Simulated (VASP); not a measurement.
# LiGdSe2 (R-3m) in VASP: single point with LDA+U

Aim: the single point of LiGdSe2 with LDA+U.

Everything below comes from runs of VASP 6.6.1. Logs are shortened: lines on timing, memory, paths and dates and some standing lists are left out, and cuts for length are marked.

**1. The cell of the first run**

Symmetry: R-3m, No. 166, trigonal system. Conventional cell: a = 3.939 Å, b = 3.939 Å, c = 18.613 Å, α = 90.00°, β = 90.00°, γ = 120.00°. Within 3.6 Å of Li (site symmetry -3m) lie 6 Se at 2.74 Å. Within 4.0 Å of Gd (site symmetry -3m) lie 6 Se at 2.77 Å and 6 Li at 3.85 Å and 6 Gd at 3.94 Å. Within 3.6 Å of Se (site symmetry 3m) lie 3 Li at 2.74 Å and 3 Gd at 2.77 Å.

**2. Single point, LDA+U, collinear spin, antiferromagnetic start**

INCAR

```
SYSTEM = LiGdSe2
ALGO = Normal
EDIFF = 1E-6
ENCUT = 520
GGA = CA
ISIF = 2
ISMEAR = -1
ISPIN = 2
KPAR = 4
LASPH = .True.
LCHARG = .True.
LDAU = .True.
LDAUJ = 0 0 0
LDAUL = -1 3 -1
LDAUPRINT = 1
LDAUTYPE = 2
LDAUU = 0 6 0
LMAXMIX = 6
LORBIT = 11
LREAL = .False.
LVHAR = .True.
LWAVE = .False.
MAGMOM = 0 0 7.68 -7.68 0.01 -0.01 -0.01 0.01
NBANDS = 47
NELM = 150
PREC = Accurate
SIGMA = 0.05
```

KPOINTS

```
k-points
0
Gamma
  8 8 4
  0 0 0
```

POSCAR

```
LiGdSe2
1.0
    1.9696706500      1.1371898800      6.2042823700
   -1.9696706500      1.1371898800      6.2042823700
    0.0000000000     -4.5487595300     12.4085647400
Li Gd Se
2 2 4
Direct
    0.5000000000      0.5000000000      0.2500000000
    0.5000000000      0.5000000000      0.7500000000
    0.0000000000      0.0000000000      0.0000000000
    0.0000000000      0.0000000000      0.5000000000
    0.7516470200      0.7516470200      0.3758235100
    0.7516470200      0.7516470200      0.8758235100
    0.2483529800      0.2483529800      0.1241764900
    0.2483529800      0.2483529800      0.6241764900
```

Potentials or basis: VASP PAW PBE potentials, release 64 (Li_sv, Gd, Se).

The run is started by

```sh
> cat potpaw_PBE.64/Li_sv/POTCAR potpaw_PBE.64/Gd/POTCAR potpaw_PBE.64/Se/POTCAR > POTCAR
> mpirun -np 4 vasp_std > vasp.out
```

OUTCAR:

```text
SYSTEM = LiGdSe2
   EDIFF = 1E-6
   ENCUT = 520
   GGA = CA
   ISIF = 2
   ISMEAR = -1
   ISPIN = 2
   LASPH = .True.
   LORBIT = 11
   LREAL = .False.
   NELM = 150
   PREC = Accurate

 ion  position               nearest neighbor table
   1  0.500  0.500  0.250-
   2  0.500  0.500  0.750-
   3  0.000  0.000  0.000-   7 2.77   7 2.77   6 2.77   6 2.77   5 2.77   8 2.77
   4  0.000  0.000  0.500-   5 2.77   5 2.77   8 2.77   8 2.77   7 2.77   6 2.77
   5  0.752  0.752  0.376-   4 2.77   4 2.77   3 2.77
   6  0.752  0.752  0.876-   3 2.77   3 2.77   4 2.77
   7  0.248  0.248  0.124-   3 2.77   3 2.77   4 2.77
   8  0.248  0.248  0.624-   4 2.77   4 2.77   3 2.77

  LATTYP: Found a base centered monoclinic cell.
 ALAT       =    12.6152797115
 B/A-ratio  =     0.3122674558
 C/A-ratio  =     0.5408630998
 COS(beta)  =    -0.1802876997

  Lattice vectors:

 A1 = (   1.9696706500,   1.1371898800,   6.2042823700)
 A2 = (  -1.9696706500,   1.1371898800,   6.2042823700)
 A3 = (  -0.0000000000,  -6.8231392900,   0.0000000000)

Analysis of symmetry for initial positions (statically):
=====================================================================
 Subroutine PRICEL returns following result:

  LATTYP: Found a trigonal (rhomboedric) cell.
 ALAT       =     6.6080195989
 COS(alpha) =     0.8223052573
[... 12 lines left out ...]
 Subroutine GETGRP returns: Found  4 space group operations
 (whereof  4 operations were pure point group operations)
 out of a pool of  4 trial point group operations.

The static configuration has the point symmetry C_2h.

Analysis of symmetry for dynamics (positions and initial velocities):
=====================================================================
 Subroutine PRICEL returns following result:

[... 290 lines left out ...]
  o =  0.9918  v =  0.0000  0.0000  0.0000  0.0000  0.0000  0.0000  0.0000  0.0085  0.0000  0.2886 -0.0105  0.0000  0.9574 -0.0000      0.0000  0.0000  0.0000  0.0000  0.0000  0.0000  0.0000  0.0000  0.0000  0.0000  0.0000  0.0000  0.0000  0.0000
  o =  0.9927  v =  0.0000  0.0000  0.0000  0.0000  0.0000  0.0000  0.0000 -0.7539 -0.0000 -0.0056  0.6568 -0.0000  0.0156  0.0000      0.0000  0.0000  0.0000  0.0000  0.0000  0.0000  0.0000  0.0000  0.0000  0.0000  0.0000  0.0000  0.0000  0.0000

 number of electron      65.9999997 magnetization       0.0000000

 Free energy of the ion-electron system (eV)
  ---------------------------------------------------
  ext. energy  EPLUGINS =         0.00000000
  ---------------------------------------------------
  free energy    TOTEN  =       -56.87859210 eV

  energy without entropy =      -56.87859164  energy(sigma->0) =      -56.87859187

 E-fermi :   3.5695     XC(G=0): -10.1540

 val. band max:        2.9937502675   @ k =   0.0000   0.0000   0.0000
 cond. band min:       4.1242277745   @ k =   0.5000   0.5000  -0.0000
 fundamental gap:      1.1304775070
 Fermi energy:         3.5695120020

 spin component 1

 k-point     1 :       0.0000    0.0000    0.0000
  band No.  band energies     occupation
      1     -41.3266      1.00000
      2     -41.3258      1.00000
      3     -41.0677      1.00000
      4     -38.1976      1.00000
      5     -18.7774      1.00000
      6     -18.7489      1.00000
[... 2297 lines left out ...]
     44       7.3228      0.00000
     45       7.4037      0.00000

 [... further k-points ...]

 [bands above 45 left out]

------------------------ aborting loop because EDIFF is reached ----------------------------------------

  FORCE on cell =-STRESS in cart. coord.  units (eV):
  Direction    XX          YY          ZZ          XY          YZ          ZX
  --------------------------------------------------------------------------------------
  -------------------------------------------------------------------------------------
  Total        5.4900037      5.5126398      4.8354169      0.0000000      0.0100217      0.0000000
  in kB       52.7453058     52.9627824     46.4563526      0.0000000      0.0962839      0.0000000
  external PRESSURE =      50.7214803 kB  Pullay stress =       0.0000000 kB

 VOLUME and BASIS-vectors are now :
 -----------------------------------------------------------------------------
  energy-cutoff  :      520.00
  volume of cell :      166.76
      direct lattice vectors                 reciprocal lattice vectors
     1.969670650  1.137189880  6.204282370     0.253849546  0.146560103  0.053726332
    -1.969670650  1.137189880  6.204282370    -0.253849546  0.146560103  0.053726332
     0.000000000 -4.548759530 12.408564740     0.000000000 -0.146560103  0.026863166

 POSITION                                       TOTAL-FORCE (eV/Angst)
 -----------------------------------------------------------------------------------
      0.00000     -0.00000      9.30642         0.000000      0.000000     -0.000000
      0.00000     -2.27438     15.51071         0.000000      0.000000     -0.000000
      0.00000      0.00000      0.00000         0.000000      0.000000     -0.000000
      0.00000     -2.27438      6.20428         0.000000      0.000000     -0.000000
      0.00000     -0.00000     13.99029         0.000000      0.001522      0.652235
      0.00000     -2.27438     20.19457         0.000000      0.001522      0.652235
      0.00000     -0.00000      4.62256         0.000000     -0.001522     -0.652235
      0.00000     -2.27438     10.82684         0.000000     -0.001522     -0.652235
 -----------------------------------------------------------------------------------
    total drift:                                0.000000      0.000000     -0.000000

  FREE ENERGIE OF THE ION-ELECTRON SYSTEM (eV)
  ---------------------------------------------------
  free  energy   TOTEN  =       -56.8785920953 eV

  energy  without entropy=      -56.8785916371  energy(sigma->0) =      -56.87859187

 total charge

# of ion       s       p       d       f       tot
--------------------------------------------------
    1        2.010   0.055   0.000   0.000   2.065
    2        2.010   0.055   0.000   0.000   2.065
    3        2.034   5.618   0.575   6.978  15.206
    4        2.034   5.618   0.575   6.978  15.206
    5        1.448   2.501   0.017   0.000   3.965
    6        1.448   2.501   0.017   0.000   3.965
    7        1.448   2.501   0.017   0.000   3.965
    8        1.448   2.501   0.017   0.000   3.965
--------------------------------------------------
tot         13.879  21.349   1.218  13.957  50.403

 magnetization (x)

# of ion       s       p       d       f       tot
--------------------------------------------------
    1        0.000   0.000   0.000   0.000   0.000
    2        0.000   0.000   0.000   0.000   0.000
    3       -0.001  -0.060   0.058   6.884   6.880
    4        0.001   0.060  -0.058  -6.884  -6.880
    5        0.001   0.009  -0.000   0.000   0.009
    6       -0.001  -0.009   0.000   0.000  -0.009
    7       -0.001  -0.009   0.000   0.000  -0.009
    8        0.001   0.009  -0.000   0.000   0.009
--------------------------------------------------
tot          0.000   0.000   0.000  -0.000  -0.000
```

OSZICAR:

```text
N       E                     dE             d eps       ncg     rms          rms(c)
DAV:   1     0.595433656158E+03    0.59543E+03   -0.23379E+04 22518   0.588E+03
[... 16 lines left out ...]
DAV:  18    -0.568785000832E+02    0.10668E-02   -0.32692E-03 27521   0.599E-01    0.966E-01
DAV:  19    -0.568785261146E+02   -0.26031E-04   -0.30685E-03 28805   0.405E-01    0.257E-01
DAV:  20    -0.568785804244E+02   -0.54310E-04   -0.73573E-04 21518   0.110E-01    0.235E-01
DAV:  21    -0.568786188997E+02   -0.38475E-04   -0.19848E-04 28852   0.121E-01    0.350E-01
DAV:  22    -0.568786053963E+02    0.13503E-04   -0.22565E-05 21192   0.231E-02    0.235E-01
DAV:  23    -0.568785930820E+02    0.12314E-04   -0.27287E-05 27176   0.308E-02    0.608E-02
DAV:  24    -0.568785920953E+02    0.98670E-06   -0.88571E-06 25032   0.338E-02
   1 F= -.56878592E+02 E0= -.56878592E+02  d E =-.458209E-06  mag=     0.0000
```

stdout:

```text
POSCAR found type information on POSCAR LiGdSe
 POSCAR found :  3 types and       8 ions
 scaLAPACK will be used
 -----------------------------------------------------------------------------
|                                                                             |
|                                                                             |
|     You enforced a specific xc type in the INCAR file but a different       |
[... 22 lines left out ...]
|                                                                             |
 -----------------------------------------------------------------------------

 POSCAR, INCAR and KPOINTS ok, starting setup
 FFT: planning ... GRIDC
 FFT: planning ... GRID_SOFT
 FFT: planning ... GRID
 WAVECAR not read
 entering main loop
```

Wall time 23 min (4 MPI ranks of Intel Xeon 6975P-C (Granite Rapids), shared host); peak memory 1.2 GiB.

Results:

```yaml
Free_energy: -56.8786 eV
Largest_force: 0.652 eV/Å
Band_gap_on_the_k_mesh: 1.13 eV
Net_moment: 0.00 μB per cell
Site_moments: Li +0.00; Gd +6.88, -6.88; Se +0.01, -0.01 (each value once) μB
Valence_electrons_inside_the_program's_atomic_spheres: Li 2.06; Gd 15.21; Se 3.96
```

Forces on the atoms (eV/Å):
```
Li   0.000  0.000  0.000
Li   0.000  0.000  0.000
Gd   0.000  0.000  0.000
Gd   0.000  0.000  0.000
Se   0.000  0.002  0.652
Se   0.000  0.002  0.652
Se   0.000 -0.002 -0.652
Se   0.000 -0.002 -0.652
```

Eigenvalues of the final occupation matrices:
```
    site  spin  trace                         eigenvalues
site 3 f     1   6.94  0.99 0.99 0.99 0.99 0.99 0.99 0.99
site 3 f     2   0.05  0.00 0.00 0.00 0.00 0.01 0.01 0.01
site 4 f     1   0.05  0.00 0.00 0.00 0.00 0.01 0.01 0.01
site 4 f     2   6.94  0.99 0.99 0.99 0.99 0.99 0.99 0.99
```

Caveat: the cutoff is under 1.25 times the usual one of these potentials, so pressure, stress and relaxed cells hold a basis-set (Pulay) error; the antiferromagnetic order is the one typed at the start, and another may lie lower; the PAW data sets were made with another functional, which shifts forces and pressure a little; spin-orbit coupling is left out, which moves the levels of the heavy elements.
